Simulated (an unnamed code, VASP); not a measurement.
# MoS2 in two plane-wave programs, part 2 of 2

One calculation is typed for both programs; each brings its own data sets and cutoff. How far apart do they land?  Other levels of theory on this material are compared in a session of their own.

VASP 6.6.1 and the unnamed code.

So far. Step 2 (VASP: single point, r2SCAN with rVV10): The run ends at a pressure of 8.58 GPa, with forces up to 0.095 eV/Å.

The database entry behind the starting cell has ideal inner coordinates that were not refined, so it need not match the best structure at ambient conditions.

## Step 3: unnamed code: single point, r2SCAN with rVV10

Level of this step: the unnamed code beside VASP: Kohn-Sham DFT, plane waves, r2SCAN with rVV10 (unnamed code).

The unnamed code runs on its default PAW (the set named soft_2) files.

The same cell, functional, mesh and smearing now go to the unnamed code, which takes its cutoff from its data sets.

The input, input.yaml:

```yaml
crystal:
  lattice:
    - [1.5386835631, 0.888359365, 5.8229421375]
    - [-1.5386835631, 0.888359365, 5.8229421375]
    - [0.0, -1.77671873, 5.8229421375]
  atoms:
    - { symbol: Mo, position: [0.0, 0.0, 0.0] }
    - { symbol: S, position: [0.7588825991, 0.7588825991, 0.7588825991] }
    - { symbol: S, position: [0.2411174009, 0.2411174009, 0.2411174009] }
hamiltonian:
  xc: r2scan
  pseudopotentials: { kind: paw }
  dispersion: rvv10
kpoints:
  mp_grid: { grid: [9, 9, 9] }
scf:
  occupations: { method: gaussian, width: 0.02 }
  n_extra_bands: 4
output:
  forces: true
  stress: true
  eigenvalues: true
  write_density: true
  write_potential: true
  elf: true
  volumetric_format: npy
```

The run is started by

```console
> dft run input.yaml --threads 4 --pin off --max-ram 9216MiB --backend cpu --events-out ev --progress --plain --runs-dir out
```

Numbers of over 12 decimals in the logs are rounded to 6 here.

What it wrote:

```text
Warning: crystal.lattice misses the space group found at crystal.symmetry.tolerance 1.0e-5 in a digit that the deck types, which is why this is a warning: making the lattice exact moves one of its numbers by a whole unit of that number's last typed decimal, or more. The operation that it misses by the most changes a squared length by the fraction 8.49e-9. The run uses the lattice that is a stretch of the typed one, w [...]
basis.fft_grid_basis auto: the FFT boxes are laid along the combinations [[1, -1, 0], [0, 1, 0], [0, -1, 1]] of the cell's own vectors, 3.077, 6.088 and 3.077 Å long. The dense box has 27×50×27 points. Along the cell's own vectors, as sized, it would have 50×50×50, 3.43 times as many. Of the 12 symmetry operations that the crystal satisfies within crystal.symmetry.tolerance (time reversal apart; of a slab, those that [...]
scf.n_extra_bands = 4 over 13 filled bands (N_el = 26.0): the run solves 17 bands
Engine: dft, aarch64-unknown-linux-gnu
Pseudopotentials: kind: paw
Pseudopotential: Mo, paw, valence charge 14, recommended cutoff 500 eV (meta_gga), Mo.paw
Pseudopotential: S, paw, valence charge 6, recommended cutoff 500 eV (meta_gga), S.paw
Functional definition: r2SCAN+rVV10
  parameter k0 = 0.174
  parameter k1 = 0.065
  parameter a1 = 4.9479
  exchange = r2scan_x(k0 = k0, k1 = k1, a1 = a1)
  correlation = r2scan_c + rvv10(11.95, 0.0093)
Crystal: 3 atoms, lattice volume = 47.756 Å³
Basis set: ecut = 500 eV, 1233 PW (Γ), FFT grids on a1−a2, a2, −a2+a3, exchange–correlation on 108×200×108 points (64 copies of the dense FFT grid, shifted against one another)
Bands: 17, of which v1, the nominal top of the filled ones, is band 13 counted from 1 (12 counted from 0)
Symmetry: 12 space group operations
Space group: R-3m (ITA 166), of the structure as read, at distance tolerance 3.6e-5 Å
k-points: 85 of 729
Non-local potential: Mo, projectors of the file, l = 0: 3, l = 1: 2, l = 2: 2, l = 3: 1
Non-local potential: S, projectors of the file, l = 0: 2, l = 1: 2, l = 2: 2
PAW form: soft (Blöchl's): semilocal exchange-correlation on the pseudo side does not see the compensation charge
rVV10 density: all electrons in the spheres
PAW frozen core: Mo, regenerated for the run's functional (the file was generated under x = pbe(κ = 0.804, μ = 0.219515), c = pbe(β = 0.066725))
PAW frozen core: S, regenerated for the run's functional (the file was generated under x = pbe(κ = 0.804, μ = 0.219515), c = pbe(β = 0.066725))
PAW one-centre angular grid: Mo, 590 points (default); XC on 160 Gauss nodes
PAW one-centre angular grid: S, 302 points (default); XC on 160 Gauss nodes
Initial density: superposition of atomic densities (neutral atoms: chi_scale 0, normalization atom), corrected by the library's trained network
Initial wavefunctions: pseudopotential atomic-orbital guess
Functional: x = r2scan, c = r2scan + rvv10(b = 11.95, C = 0.0093); τ floored in thin density (d = 2e-4 eV/Å³)
SCF iter   1: F=—  HF=-6778.573546 eV  |F-HF|=—  |Δ(HF+E_count)|=         —  Δρ=1.28e-2  dr2=2.06e-1  dr2_τ=5.03e-2  ethr=1.77e-3  ⟨swp⟩=6.1  Hψ=8090  notcnv=0
preconditioner: auto → Kerker (q_TF=auto, 2.465 Å⁻¹)  [metal: Δε(μ)=0.018 eV  Ē_g=8.797 eV  σ=0.020 eV  W_gap=0.48  n_scr=16 (ndim 8)  ℏωp=22.8 eV  f_vac=0.000  D(μ)=1.01/eV (n_scr^D=2)]
SCF iter   2: F=—  HF=-6778.582141 eV  |F-HF|=—  |Δ(HF+E_count)|=   8.59e-3  Δρ=4.74e-3  dr2=1.54e-2  dr2_τ=4.51e-3  ethr=7.92e-4  ⟨swp⟩=2.0  Hψ=2458  notcnv=0  defer=2
SCF iter   3: F=—  HF=-6778.582126 eV  |F-HF|=—  |Δ(HF+E_count)|=   1.47e-5  Δρ=2.59e-3  dr2=7.36e-3  dr2_τ=1.80e-4  ethr=5.92e-5  ⟨swp⟩=2.4  Hψ=2045  notcnv=0  defer=2
SCF iter   4: F=—  HF=-6778.581775 eV  |F-HF|=—  |Δ(HF+E_count)|=   3.51e-4  Δρ=6.73e-4  dr2=3.85e-4  dr2_τ=1.25e-5  ethr=2.83e-5  ⟨swp⟩=2.1  Hψ=2341  notcnv=0  defer=2
SCF iter   5: F=—  HF=-6778.581797 eV  |F-HF|=—  |Δ(HF+E_count)|=   2.26e-5  Δρ=2.31e-4  dr2=5.12e-5  dr2_τ=3.65e-6  ethr=1.48e-6  ⟨swp⟩=2.2  Hψ=2199  notcnv=0  defer=2
SCF iter   6: F=—  HF=-6778.581798 eV  |F-HF|=—  |Δ(HF+E_count)|=   9.93e-7  Δρ=4.52e-5  dr2=1.48e-6  dr2_τ=6.25e-8  ethr=1.97e-7  ⟨swp⟩=2.8  Hψ=2104  notcnv=0  defer=2
SCF iter   7: F=-6778.581798 eV  HF=-6778.581798 eV  |F-HF|=1.47e-9  |Δ(HF+E_count)|=   9.12e-9  Δρ=1.11e-5  dr2=7.33e-8  dr2_τ=3.20e-9  ethr=3.85e-10  ⟨swp⟩=7.2  Hψ=9932  notcnv=0
SCF 1 converged in 7 iterations: F = -6778.581798 eV  dr2 = 7.33e-8
  greatest PAW one-centre occupation: 0.996 electrons in one spin orbital (limit 2), on the Mo atom at site 0 (counted from 0), in its partial waves of l = 0
SCF converged after 7 iterations
Free energy (F): -6778.581798 eV
Harris-Foulkes:  -6778.581798 eV  (|F-HF|=1.47e-9)
Internal energy: -6778.581567 eV  (E = F + TS)
E sigma→0 (E₀):  -6778.581683 eV
Entropy (-TS):   -0.000231 eV (-0.077 meV/atom)
Fermi energy:    12.940623 eV
--- Per-component energies (eV) ---
  E_band       = -125.109779
  E_kinetic    = 658.193853
  E_local      = -1659.601833  (includes V_loc(G=0)·N_el)
  E_nonlocal   = 199.110256
  E_hartree    = 626.647691
  E_xc         = -361.204208
  E_vxc        = -447.370209  (∫ρ·V_xc dr)
  E_paw        = -4436.092853  (= ΣΔE_a)
  E_vpaw       = -154.513115  (= ΣTr[D̂ρ^β])
  E_aug_tail   = 0.000006  (compensation charges beyond the density's cutoff)
  E_vtau       = 25.773018  (kinetic-family band-sum trace: ∫τ·v_τ [+ j·A + Jᵃ·Aᵃ] dr)
  E_ewald      = -1805.193743
  E_core_change = -0.440737  (= ΣΔE_core)
  E_smearing   = -0.000231  (= −TS)
  E_closure    = 0.000000  (closes the sum)
  Σ components = -6778.581798   (vs F -6778.581798, Δ=0.00e0)
--- Forces (eV/Å), atoms counted from 1 ---
  atom   1  Mo     0.00000000     0.00000000     0.00000000
  atom   2  S      0.00000000     0.00000000    -0.10890079
  atom   3  S      0.00000000    -0.00000000     0.10890079
  max |Σ_I F_I| component: 1.39e-17 eV/Å
--- Stress (GPa, compression-positive) ---
        9.463316       0.000000       0.000000
        0.000000       9.463316       0.000000
        0.000000       0.000000       6.324926
  P = ⅓ Tr σ = 8.4172 GPa (84.172 kbar)
--- Band table (eV; the first three rows and the last of 85) ---
  k-point 0: bands = [... 9 lower, 11.0929, 11.5940, 12.1550, 12.1550, 13.1634, 13.1634, 16.3685, 16.3685]
  k-point 1: bands = [... 9 lower, 10.9756, 11.1604, 11.5754, 11.8433, 13.2346, 13.7158, 15.9517, 16.2326]
  k-point 2: bands = [... 9 lower, 9.2536, 10.9307, 11.1664, 11.1731, 13.4921, 14.1685, 16.1181, 16.2385]
  k-point 84: bands = [... 9 lower, 9.5603, 10.9601, 11.5067, 12.3650, 13.4375, 13.7571, 16.0882, 16.6413]
```

Wall time 5 s (4 threads of Arm Neoverse V1, shared host); peak memory 0.57 GiB; 19 s of CPU time.

The column dr2 measures how far the density is from self-consistency, as an energy; F and HF (Harris–Foulkes) agree once it is small.

The run ends at a pressure of 8.42 GPa, with forces up to 0.11 eV/Å.

## Step 4: Side by side

Known differences besides the potentials themselves: VASP keeps PBE cores, the unnamed code makes them for the functional; the cutoff is 500 eV in the unnamed code and 450 eV in VASP. Total energies have different zeros and are not compared.

Both answers:

```csv
quantity,unnamed code,VASP,difference
pressure (GPa),8.42,8.58,-0.16
```

Forces (eV/Å; atoms numbered as in POSCAR):

| atom | unnamed code x, y, z | VASP x, y, z |
| --- | --- | --- |
| Mo1 | 0.000, 0.000, 0.000 | 0.000, 0.000, 0.000 |
| S2 | 0.000, 0.000, -0.109 | 0.000, 0.000, -0.095 |
| S3 | 0.000, 0.000, 0.109 | 0.000, 0.000, 0.095 |

The forces differ by 6.5 meV/Å r.m.s., which is 14.5 % of the r.m.s. force of 0.04 eV/Å (both taken over all components). The unnamed code's pressure holds a Pulay correction of 0.04 GPa; VASP's holds none.

## Step 5: What came out

```yaml
r_m_s_force_difference_single_point_r2scan_with_rvv10: 6.5 meV/Å
```

In words: The r.m.s. force difference is 6.5 meV/Å (single point, r2SCAN with rVV10), within the 12 meV/Å picked in this series as the mark of a large difference. 10 further runs of this series are not shown here. Such differences can come from data sets, numerical settings and the points named under the comparisons, not from the functional's error against experiment.

[Lines on the potential files, build, host, timing and source positions are cut from VASP's logs without a mark.]

[Logs are printed without paths, hosts, clocks, repeated set-up lines and the standing remarks that a program may print on its own settings, such as how far it seeks lower states.]

[Hosts, paths, dates, database ids (printed as entryN), source tags and the programs' standing remarks are cut or masked in the printed files.]
